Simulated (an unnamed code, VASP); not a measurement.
# Cross-check of HfS2 between VASP and the unnamed code

Aim: how closely do two programs agree when they are given the same cell, functional and k mesh? Of the first pair: The cell is taken from a series of runs on this material, whose earlier steps may have relaxed, scaled, displaced or heated it; both programs get it as it stands.

Main program and level: unnamed code; plane waves, with VASP 6.6.1 beside it; PBE with D3(BJ).

**1. Set-up**

Symmetry: P-3m1, No. 164, trigonal system. The conventional cell has a = 3.606 Å, b = 3.606 Å, c = 5.771 Å, α = 90.00°, β = 90.00°, γ = 120.00°. Nearest to S lie 3 Hf at 2.54 Å. Nearest to Hf lie 6 S at 2.54 Å. Farther neighbours and most contacts between anions are not listed.

**2. The unnamed code: relaxation of cell and atoms, PBE with D3(BJ), pair 1**

The unnamed code runs on its PAW soft_1 files.

The relaxed volume is the usual yardstick between codes: in a stiff, nearly cubic crystal its relative difference is about their pressure difference at one cell divided by the bulk modulus.

File input.yaml:

```yaml
crystal:
  lattice:
    - [3.6064566878, 0.0, 0.0]
    - [-1.8032283439, 3.1232831093, 0.0]
    - [0.0, 0.0, 5.7711749805]
  atoms:
    - { symbol: S, position: [0.6666666667, 0.3333333333, 0.7476813242] }
    - { symbol: S, position: [0.3333333333, 0.6666666667, 0.2523186758] }
    - { symbol: Hf, position: [0.0, 0.0, 0.0] }
kpoints:
  mp_grid: { grid: [9, 9, 6] }
hamiltonian:
  xc: pbe
  dispersion: d3bj
  pseudopotentials: { kind: paw, paw: { folder: soft_1 } }
scf:
  occupations: { method: fixed }
output:
  forces: true
  stress: true
  eigenvalues: true
relax:
  adjacent_minimum: "off"
  f_tol: 0.001
  max_steps: 60
  cell: { stress_tol: 0.01 }
```

Run with:

```console
$ dft run input.yaml --threads 4 --pin off --max-ram 10240MiB --backend cpu --events-out ev --progress --plain --runs-dir out
```

Numbers of over 12 decimals in the logs are rounded to 6 here.

Output:

```text
Engine: dft, aarch64-unknown-linux-gnu
Pseudopotentials: kind: paw
Pseudopotential: S, paw, valence charge 6, recommended cutoff 420 eV (normal), soft_1/S.paw
Pseudopotential: Hf, paw, valence charge 26, recommended cutoff 420 eV (normal), soft_1/Hf.paw
Functional definition: PBE
  parameter kappa = 0.804
  parameter beta = 0.066725
  exchange = pbe_x(kappa = kappa, mu = beta*pi^2/3)
  correlation = pbe_c(beta = beta)
Crystal: 3 atoms, lattice volume = 65.006 Å³
Basis set: ecut = 420 eV, 1243 PW (Γ), exchange–correlation on 50×50×80 points (8 copies of the dense FFT grid, shifted against one another)
Bands: 23, of which v1, the nominal top of the filled ones, is band 19 counted from 1 (18 counted from 0)
Symmetry: 12 space group operations
Space group: P-3m1 (ITA 164), of the structure as read, at distance tolerance 4.0e-5 Å
k-points: 62 of 486
Non-local potential: S, projectors of the file, l = 0: 2, l = 1: 2, l = 2: 1
Non-local potential: Hf, projectors of the file, l = 0: 3, l = 1: 2, l = 2: 2, l = 3: 3
PAW form: soft (Blöchl's): semilocal exchange-correlation on the pseudo side does not see the compensation charge
PAW one-centre angular grid: S, 110 points (default); XC on 64 Gauss nodes
PAW one-centre angular grid: Hf, 590 points (default); XC on 64 Gauss nodes
Initial density: superposition of atomic densities (chi_scale 0.1, normalization cell, long waves kept (reshape's long-wave potential 0.06 eV rms))
Initial wavefunctions: pseudopotential atomic-orbital guess
Functional: x = pbe(κ = 0.804, μ = 0.219515), c = pbe(β = 0.066725)
SCF iter   1: F=—  HF=-17533.578817 eV  |F-HF|=—  |Δ(HF+E_count)|=         —  Δρ=6.15e-2  dr2=7.29e0  ethr=3.10e-3  ⟨swp⟩=4.7  Hψ=5620  notcnv=0  defer=114
preconditioner: auto → Resta (q_TF=auto, 2.495 Å⁻¹)  ε∞=5.1  [insulator: Δε(μ)=0.306 eV  Ē_g=12.391 eV  n_scr=22 (ndim 8)  ℏωp=25.2 eV  f_vac=0.015  ε∞_Penn≈5.1]
SCF iter   2: F=—  HF=-17532.200400 eV  |F-HF|=—  |Δ(HF+E_count)|=    1.38e0  Δρ=2.44e-2  dr2=6.41e-1  ethr=3.10e-3  ⟨swp⟩=3.0  Hψ=3133  notcnv=0  defer=102
SCF iter   3: F=—  HF=-17532.029504 eV  |F-HF|=—  |Δ(HF+E_count)|=   1.71e-1  Δρ=1.21e-2  dr2=1.36e-1  ethr=1.69e-3  ⟨swp⟩=2.0  Hψ=2483  notcnv=0  defer=116
SCF iter   4: F=—  HF=-17532.003271 eV  |F-HF|=—  |Δ(HF+E_count)|=   2.62e-2  Δρ=5.79e-3  dr2=2.20e-2  ethr=3.57e-4  ⟨swp⟩=2.0  Hψ=2737  notcnv=0  defer=116
SCF iter   5: F=—  HF=-17532.004676 eV  |F-HF|=—  |Δ(HF+E_count)|=   1.41e-3  Δρ=1.94e-3  dr2=2.55e-3  ethr=5.79e-5  ⟨swp⟩=2.0  Hψ=2459  notcnv=0  defer=120
SCF iter   6: F=—  HF=-17532.006115 eV  |F-HF|=—  |Δ(HF+E_count)|=   1.44e-3  Δρ=4.45e-4  dr2=1.58e-4  ethr=6.72e-6  ⟨swp⟩=2.0  Hψ=2484  notcnv=0  defer=120
SCF iter   7: F=—  HF=-17532.006390 eV  |F-HF|=—  |Δ(HF+E_count)|=   2.75e-4  Δρ=1.20e-4  dr2=1.75e-5  ethr=4.15e-7  ⟨swp⟩=2.0  Hψ=2629  notcnv=0  defer=92
SCF iter   8: F=—  HF=-17532.006473 eV  |F-HF|=—  |Δ(HF+E_count)|=   8.27e-5  Δρ=3.04e-5  dr2=6.46e-7  ethr=4.60e-8  ⟨swp⟩=2.0  Hψ=2357  notcnv=0  defer=59
SCF iter   9: F=-17532.006475 eV  HF=-17532.006474 eV  |F-HF|=1.32e-7  |Δ(HF+E_count)|=   1.44e-6  Δρ=9.04e-6  dr2=7.31e-8  ethr=2.63e-10  ⟨swp⟩=10.4  Hψ=8768  notcnv=0
SCF 1 converged in 9 iterations: F = -17532.006475 eV  dr2 = 7.31e-8
  greatest PAW one-centre occupation: 0.999 electrons in one spin orbital (limit 2), on the Hf atom at site 2 (counted from 0), in its partial waves of l = 0
relax step   1: F+E_penalty+E_count = -17532.00647462 eV  Δ(F+E_penalty+E_count) = +0.000e0 eV  max|allowed force component| = 9.656e-4 eV/Å  Δτ_max = 0.0000 Å  P = -0.018 GPa  Ω = 65.006 Å³  (9 SCF iters, dr2 threshold 1.00e-7 eV, accepted)
[...]
relax step   2: F+E_penalty+E_count = -17532.00649135 eV  Δ(F+E_penalty+E_count) = -1.673e-5 eV  max|allowed force component| = 4.890e-3 eV/Å  Δτ_max = 0.0017 Å  P = -0.001 GPa  Ω = 64.929 Å³  energy of the carried Pulay correction = +1.644e-5 eV  (6 SCF iters, dr2 threshold 1.15e-9 eV, accepted)
[...]
relax step   3: F+E_penalty+E_count = -17532.00648970 eV  Δ(F+E_penalty+E_count) = +1.644e-6 eV  max|allowed force component| = 6.744e-4 eV/Å  Δτ_max = 0.0008 Å  P = +0.006 GPa  Ω = 64.955 Å³  energy of the carried Pulay correction = +1.095e-5 eV  (6 SCF iters, dr2 threshold 1.49e-9 eV, accepted)
[...]
relax step   4: F+E_penalty+E_count = -17532.00647640 eV  Δ(F+E_penalty+E_count) = +1.330e-5 eV  max|allowed force component| = 6.853e-4 eV/Å  Δτ_max = 0.0000 Å  P = +0.006 GPa  Ω = 64.955 Å³  stress off target by 7.11e-3 GPa  SCF on the basis re-selected at this cell (its energy is not comparable with the rows above)  (9 SCF iters)
basis re-selected at this cell: Δ(F+E_penalty+E_count) = +1.330e-5 eV, ΔP = -0.000 GPa vs the last step (what re-selecting the basis moved, of the pressure what is left beyond the Pulay correction that the steps carried, after the strain that the cell walked since its last selection, with what the two solves' SCF thresholds leave and, on support functions, any second-order correction that the steps lacked; it is no m [...]
SCF converged after 9 iterations
Free energy (F): -17532.006476 eV
Harris-Foulkes:  -17532.006476 eV  (|F-HF|=0.00e0)
Internal energy: -17532.006476 eV  (E = F + TS)
E sigma→0 (E₀):  -17532.006476 eV
Fermi energy:    9.063648 eV
--- Per-component energies (eV) ---
  E_band       = -213.554211
  E_kinetic    = 617.067718
  E_local      = -9288.725541  (includes V_loc(G=0)·N_el)
  E_nonlocal   = 130.111664
  E_hartree    = 4413.554357
  E_xc         = -444.276412
  E_vxc        = -420.087763  (∫ρ·V_xc dr)
  E_paw        = -8914.903744  (= ΣΔE_a)
  E_vpaw       = -79.029100  (= ΣTr[D̂ρ^β])
  E_aug_tail   = 0.000081  (compensation charges beyond the density's cutoff)
  E_ewald      = -4043.812067
  E_disp       = -1.022531  (pairwise vdW)
  E_smearing   = -0.000000  (= −TS)
  E_closure    = -0.000000  (closes the sum)
  Σ components = -17532.006476   (vs F -17532.006476, Δ=0.00e0)
--- Forces (eV/Å), atoms counted from 1 ---
  atom   1  S     -0.00000000     0.00000000    -0.00068529
  atom   2  S     -0.00000000    -0.00000000     0.00068529
  atom   3  Hf     0.00000000     0.00000000     0.00000000
  max |Σ_I F_I| component: 1.85e-17 eV/Å
--- Stress (GPa, compression-positive) ---
        0.007107       0.000000       0.000000
        0.000000       0.007107       0.000000
        0.000000       0.000000       0.002467
  P = ⅓ Tr σ = 0.0056 GPa (0.056 kbar)
--- Band table (eV; the first three rows and the last of 62) ---
  k-point 0: bands = [... 15 lower, 6.1548, 8.8861, 8.8861, 9.0636, 10.9135, 10.9135, 11.4662, 14.2210]
  k-point 1: bands = [... 15 lower, 6.1682, 8.5594, 8.8401, 8.8401, 10.8995, 10.8995, 11.6042, 14.3464]
  k-point 2: bands = [... 15 lower, 6.1959, 7.5798, 8.7503, 8.7503, 10.8712, 10.8712, 11.7377, 14.6179]
  k-point 61: bands = [... 15 lower, 5.2115, 6.5942, 7.0997, 7.0997, 11.7680, 12.2143, 12.2143, 15.2904]
--- Relaxed structure (3 steps of the walk, 3 accepted, 1 SCFs on fresh bases) ---
  F+E_penalty+E_count = -17532.00647640 eV   max|allowed force component| = 6.853e-4 eV/Å   (the final SCF, on the basis selected at the relaxed cell)
  cell:  # Å, volume = 64.9549 Å³
    - [3.606043, 0.0, 0]
    - [-1.803021, 3.122925, 0]
    - [0.0, 0, 5.767927]
  atoms:
    - { symbol: S, position: [0.666667, 0.333333, 0.747524] }
    - { symbol: S, position: [0.333333, 0.666667, 0.252476] }
    - { symbol: Hf, position: [0, 0, 0] }
```

It took 5 s on 4 threads of Arm Neoverse V2, shared host; peak memory 0.41 GiB.

In the SCF lines HF is the Harris–Foulkes energy and dr2 the Hartree energy of the density residual, in eV; the loop may stop once dr2 is under the threshold and the program's other checks hold. Hψ counts applications of the Hamiltonian.

**3. VASP: relaxation of cell and atoms, PBE with D3(BJ), pair 1**

The same cell, functional and mesh now go to VASP, with its own data sets.

Lines of VASP's logs that name or quote its potential files are left out.

File INCAR:

```
SYSTEM = HfS2
PREC = Accurate
ENCUT = 500
EDIFF = 1E-07
NELM = 120
ISMEAR = 0
SIGMA = 0.01
LREAL = .FALSE.
ALGO = Normal
GGA = PE
IVDW = 12
NBANDS = 17
LASPH = .TRUE.
LORBIT = 11
LWAVE = .FALSE.
LCHARG = .FALSE.
ISIF = 3
IBRION = 2
NSW = 80
EDIFFG = -0.005
GGA_COMPAT = .FALSE.
NELMIN = 4
EFERMI = MIDGAP
KPAR = 2
```

File POSCAR:

```
HfS2
1.0
    3.6064570000      0.0000000000      0.0000000000
   -1.8032280000      3.1232830000      0.0000000000
    0.0000000000      0.0000000000      5.7711750000
S Hf
2 1
Direct
    0.6666664285      0.3333332266      0.7476813647
    0.3333332943      0.6666667734      0.2523186353
    0.0000000000      0.0000000000      0.0000000000
```

File KPOINTS:

```
Automatic mesh
0
Gamma
9 9 6
0 0 0
```

Potentials, in the order of the species: S and Hf_pv (PBE family, release 64).

Run with:

```console
$ mpirun -np 2 vasp_std
```

Output:

```text
[banner, memory and clock lines left out]
running    2 mpi-ranks, on    1 nodes
 distrk:  each k-point on    1 cores,    2 groups
 distr:  one band on    1 cores,    1 groups

 POSCAR found type information on POSCAR S Hf
 POSCAR found :  2 types and       3 ions
 LDA part: xc-table for (Slater+PW92), standard interpolation
 POSCAR, INCAR and KPOINTS ok, starting setup
 FFT: planning ... GRIDC
 FFT: planning ... GRID_SOFT
 FFT: planning ... GRID
 WAVECAR not read
 entering main loop
       N       E                     dE             d eps       ncg     rms          rms(c)
DAV:   1     0.906936212345E+02    0.90694E+02   -0.10833E+04  2108   0.112E+03
DAV:   2    -0.195451182324E+02   -0.11024E+03   -0.10748E+03  2770   0.239E+02
DAV:   3    -0.245744800397E+02   -0.50294E+01   -0.50144E+01  2811   0.454E+01
DAV:   4    -0.246342470721E+02   -0.59767E-01   -0.59737E-01  2946   0.569E+00
DAV:   5    -0.246353994969E+02   -0.11524E-02   -0.11523E-02  2990   0.737E-01    0.499E+01
DAV:   6    -0.229625651189E+02    0.16728E+01   -0.46831E+00  2419   0.105E+01    0.371E+01
DAV:   7    -0.229211462093E+02    0.41419E-01   -0.16301E+00  2859   0.744E+00    0.344E+00
DAV:   8    -0.228683185382E+02    0.52828E-01   -0.23879E-01  2535   0.285E+00    0.179E+00
DAV:   9    -0.228646552123E+02    0.36633E-02   -0.28870E-02  2750   0.998E-01    0.669E-01
DAV:  10    -0.228648060694E+02   -0.15086E-03   -0.30265E-03  2666   0.300E-01    0.332E-01
DAV:  11    -0.228648712551E+02   -0.65186E-04   -0.15843E-04  2810   0.860E-02    0.223E-01
DAV:  12    -0.228648600790E+02    0.11176E-04   -0.44031E-05  2557   0.359E-02    0.298E-02
DAV:  13    -0.228648618426E+02   -0.17636E-05   -0.57574E-06  2902   0.142E-02    0.403E-03
DAV:  14    -0.228648620204E+02   -0.17780E-06   -0.44529E-07  2678   0.393E-03    0.411E-03
DAV:  15    -0.228648620533E+02   -0.32950E-07   -0.51101E-08  1804   0.133E-03
   1 F= -.23886207E+02 E0= -.23886207E+02  d E =-.238862E+02
[...]
2 F= -.23885541E+02 E0= -.23885541E+02  d E =0.665938E-03
[...]
3 F= -.23886949E+02 E0= -.23886949E+02  d E =-.741737E-03
[...]
4 F= -.23886949E+02 E0= -.23886949E+02  d E =-.741623E-03
[...]
5 F= -.23886961E+02 E0= -.23886961E+02  d E =-.123126E-04
[...]
6 F= -.23886966E+02 E0= -.23886966E+02  d E =-.170310E-04
 curvature:  -1.03 expect dE=-0.541E-05 dE for cont linesearch -0.524E-07
 trial: gam= 0.31103 g(F)=  0.130E-06 g(S)=  0.515E-05 ort =-0.975E-06 (trialstep = 0.112E+01)
 search vector abs. value=  0.647E-05
 bond charge predicted
       N       E                     dE             d eps       ncg     rms          rms(c)
DAV:   1    -0.228589191010E+02    0.49638E-03   -0.67193E-04  2164   0.162E-01    0.489E-02
DAV:   2    -0.228589068895E+02    0.12212E-04   -0.37150E-05  2173   0.417E-02    0.165E-02
DAV:   3    -0.228589031097E+02    0.37798E-05   -0.53957E-06  2546   0.146E-02    0.687E-03
DAV:   4    -0.228589025275E+02    0.58218E-06   -0.19907E-06  2775   0.879E-03    0.703E-03
DAV:   5    -0.228589028197E+02   -0.29216E-06   -0.58346E-08  1478   0.177E-03    0.381E-03
DAV:   6    -0.228589030886E+02   -0.26888E-06   -0.39343E-08  1144   0.136E-03    0.321E-04
DAV:   7    -0.228589030931E+02   -0.45002E-08   -0.55858E-09  1110   0.580E-04
   7 F= -.23886969E+02 E0= -.23886969E+02  d E =-.370733E-05
 trial-energy change:   -0.000004  1 .order   -0.000003   -0.000006   -0.000001
 step:   1.2682(harm=  1.3627)  dis= 0.00028  next Energy=   -23.886969 (dE=-0.377E-05)
 reached required accuracy - stopping structural energy minimisation
```

From OUTCAR (step 3):

```text
ion  position               nearest neighbor table
   1  0.667  0.333  0.748-   3 2.54   3 2.54   3 2.54
   2  0.333  0.667  0.252-   3 2.54   3 2.54   3 2.54
   3  0.000  0.000  0.000-   2 2.54   1 2.54   2 2.54   1 2.54   1 2.54   2 2.54

  LATTYP: Found a hexagonal cell.
 ALAT       =     3.6064570000
 C/A-ratio  =     1.6002339692

 Subroutine GETGRP returns: Found 12 space group operations
 (whereof 12 operations were pure point group operations)

The static configuration has the point symmetry D_3d.

 Found     62 irreducible k-points:

   k-points           NKPTS =     62   k-points in BZ     NKDIM =     62   number of bands    NBANDS=     17

   dimension x,y,z NGX =    28 NGY =   28 NGZ =   42
   dimension x,y,z NGXF=    56 NGYF=   56 NGZF=   84

   ENCUT  =  500.0 eV  36.75 Ry    6.06 a.u.   6.58  6.58 10.52*2*pi/ulx,y,z

   NELECT =      22.0000    total number of electrons

 k-points in reciprocal lattice and weights: Automatic mesh
   0.00000000  0.00000000  0.00000000       0.002
   0.11111111  0.00000000  0.00000000       0.012
   0.22222222  0.00000000  0.00000000       0.012
   0.33333333  0.00000000  0.00000000       0.012
   0.44444444  0.00000000  0.00000000       0.012
   0.11111111  0.11111111  0.00000000       0.012
   0.22222222  0.11111111  0.00000000       0.025
   0.33333333  0.11111111  0.00000000       0.025
   0.44444444  0.11111111  0.00000000       0.012
[...]
0.33333333  0.22222222  0.50000000       0.025
   0.33333333  0.33333333  0.50000000       0.004

 Edisp (eV)   -1.02755

 average (electrostatic) potential at core
       1 -86.8877       2 -86.8877       3 -38.8372

 E-fermi :   4.2070

 k-point     1 :       0.0000    0.0000    0.0000
  band No.  band energies     occupation
    ...
      7       0.8744      2.00000
      8       0.8744      2.00000
      9       3.5929      2.00000
     10       3.5929      2.00000
     11       3.7552      2.00000
     12       5.6407      0.00000
     13       5.6407      0.00000
     14       6.1866      0.00000
     15       8.9743      0.00000
     16       8.9743      0.00000
    ...

 k-point     2 :       0.1111    0.0000    0.0000
  band No.  band energies     occupation
    ...
      7       0.7112      2.00000
      8       0.9493      2.00000
      9       2.7096      2.00000
     10       3.2457      2.00000
     11       3.7206      2.00000
     12       5.6259      0.00000
     13       6.0486      0.00000
     14       6.4129      0.00000
     15       8.6493      0.00000
     16       8.9782      0.00000
    ...

 k-point     3 :       0.2222    0.0000    0.0000
  band No.  band energies     occupation
    ...
      7       0.4492      2.00000
      8       1.1101      2.00000
      9       1.2306      2.00000
     10       2.7041      2.00000
     11       3.3031      2.00000
     12       5.3058      0.00000
     13       6.7209      0.00000
     14       6.9356      0.00000
     15       9.0436      0.00000
     16       9.2005      0.00000
    ...

 Edisp (eV)   -1.02807

  Total       0.01344     0.01344    -0.00484     0.00000     0.00000     0.00000
  in kB       0.33331     0.33331    -0.12005     0.00000     0.00000     0.00000
  external pressure =        0.18 kB  Pullay stress =        0.00 kB

  energy-cutoff  :      500.00
  volume of cell :       64.61
      direct lattice vectors                 reciprocal lattice vectors
     3.598109211 -0.000000001 -0.000000000     0.277923749  0.160459326 -0.000000000
    -1.799054108  3.116053606  0.000000000     0.000000000  0.320918741 -0.000000000
     0.000000000  0.000000000  5.762642382     0.000000000 -0.000000000  0.173531504

 POSITION                                       TOTAL-FORCE (eV/Angst)
 -----------------------------------------------------------------------------------
      1.79905      1.03868      4.30864        -0.000000     -0.000000     -0.004335
     -0.00000      2.07737      1.45400         0.000000      0.000000      0.004335
      1.79906      3.11605      5.76264        -0.000000      0.000000     -0.000000
 -----------------------------------------------------------------------------------
    total drift:                                0.000521     -0.000000     -0.000000

  FREE ENERGIE OF THE ION-ELECTRON SYSTEM (eV)
  ---------------------------------------------------
  free  energy   TOTEN  =       -23.8869693714 eV

  energy  without entropy=      -23.8869693714  energy(sigma->0) =      -23.88696937

 reached required accuracy - stopping structural energy minimisation

 total charge
# of ion       s       p       d       tot
------------------------------------------
    1        1.343   2.432   0.000   3.775
    2        1.343   2.432   0.000   3.775
    3        0.313   6.538   1.457   8.308
--------------------------------------------------
tot          2.999  11.402   1.457  15.859

[... 3 further parts left out ...]
```

**4. Side by side**

Known differences besides the potentials themselves: fixed occupations in the unnamed code, narrow Gaussian smearing in VASP; the data sets hold 38 valence electrons in the unnamed code (on its PAW soft_1 files) and 22 in VASP; the cutoff is 420 eV in the unnamed code and 500 eV in VASP; the unnamed code adds a Pulay correction to the stress that steers its cell, VASP none. Total energies have different zeros and are not compared.

Both answers:

| quantity | unnamed code | VASP | difference |
| --- | --- | --- | --- |
| volume (Å³) | 64.95 | 64.61 | +0.53 % |
| edge a after relaxation, in the typed setting (Å) | 3.606 | 3.598 | +0.22 % |
| edge c after relaxation, in the typed setting (Å) | 5.768 | 5.763 | +0.09 % |

**5. The unnamed code: relaxation of cell and atoms, PBE with D3(BJ), pair 2**

The relaxed volume is the usual yardstick between codes: in a stiff, nearly cubic crystal its relative difference is about their pressure difference at one cell divided by the bulk modulus.

The cell is taken from a series of runs on this material, whose earlier steps may have relaxed, scaled, displaced or heated it; both programs get it as it stands.

input.yaml, the sections that differ from step 2:

```yaml
crystal:
  lattice:
    - [3.6060426094, 0.0, 0.0]
    - [-1.8030213047, 3.1229245068, 0.0]
    - [0.0, 0.0, 5.7679269938]
  atoms:
    - { symbol: S, position: [0.6666666667, 0.3333333333, 0.747524235] }
    - { symbol: S, position: [0.3333333333, 0.6666666667, 0.252475765] }
    - { symbol: Hf, position: [0.0, 0.0, 0.0] }
kpoints:
  mp_grid: { grid: [12, 12, 8] }
# hamiltonian, scf, output, relax: as in step 2
```

Run with:

```console
$ dft run input.yaml --threads 4 --pin off --max-ram 10240MiB --backend cpu --events-out ev --progress --plain --runs-dir out
```

Output:

```text
[...]
Crystal: 3 atoms, lattice volume = 64.955 Å³
Basis set: ecut = 420 eV, 1243 PW (Γ), exchange–correlation on 50×50×80 points (8 copies of the dense FFT grid, shifted against one another)
Bands: 23, of which v1, the nominal top of the filled ones, is band 19 counted from 1 (18 counted from 0)
Symmetry: 12 space group operations
[...]
k-points: 131 of 1152
[...]
k-point 130: bands = [... 15 lower, 5.2139, 6.5956, 7.1013, 7.1013, 11.7722, 12.2165, 12.2165, 15.2941]
--- Relaxed structure (3 steps of the walk, 2 accepted, 1 SCFs on fresh bases) ---
[...]
cell:  # Å, volume = 64.9439 Å³
    - [3.605677, 0, 0]
    - [-1.802838, 3.122608, 0]
    - [0, 0.0, 5.768115]
  atoms:
    - { symbol: S, position: [0.666667, 0.333333, 0.747481] }
    - { symbol: S, position: [0.333333, 0.666667, 0.252519] }
    - { symbol: Hf, position: [0, 0, 0.0] }
[key lines of the parts left out:]
SCF converged after 10 iterations
Free energy (F): -17532.007286 eV
Fermi energy:    9.065483 eV
P = ⅓ Tr σ = 0.0002 GPa (0.002 kbar)
```

Wall time 10 s (4 threads of Arm Neoverse V2, shared host); peak memory 0.47 GiB.

(Part 1 of 2 ends here.)

[Lines on the potential files, build, host, timing and source positions are cut from VASP's logs without a mark.]

[Logs are printed without paths, hosts, clocks, repeated set-up lines and the standing remarks that a program may print on its own settings, such as how far it seeks lower states.]

[Hosts, paths, dates, database ids (printed as entryN), source tags and the programs' standing remarks are cut or masked in the printed files.]

[VASP runs that did not converge can be left out without a line of their own.]
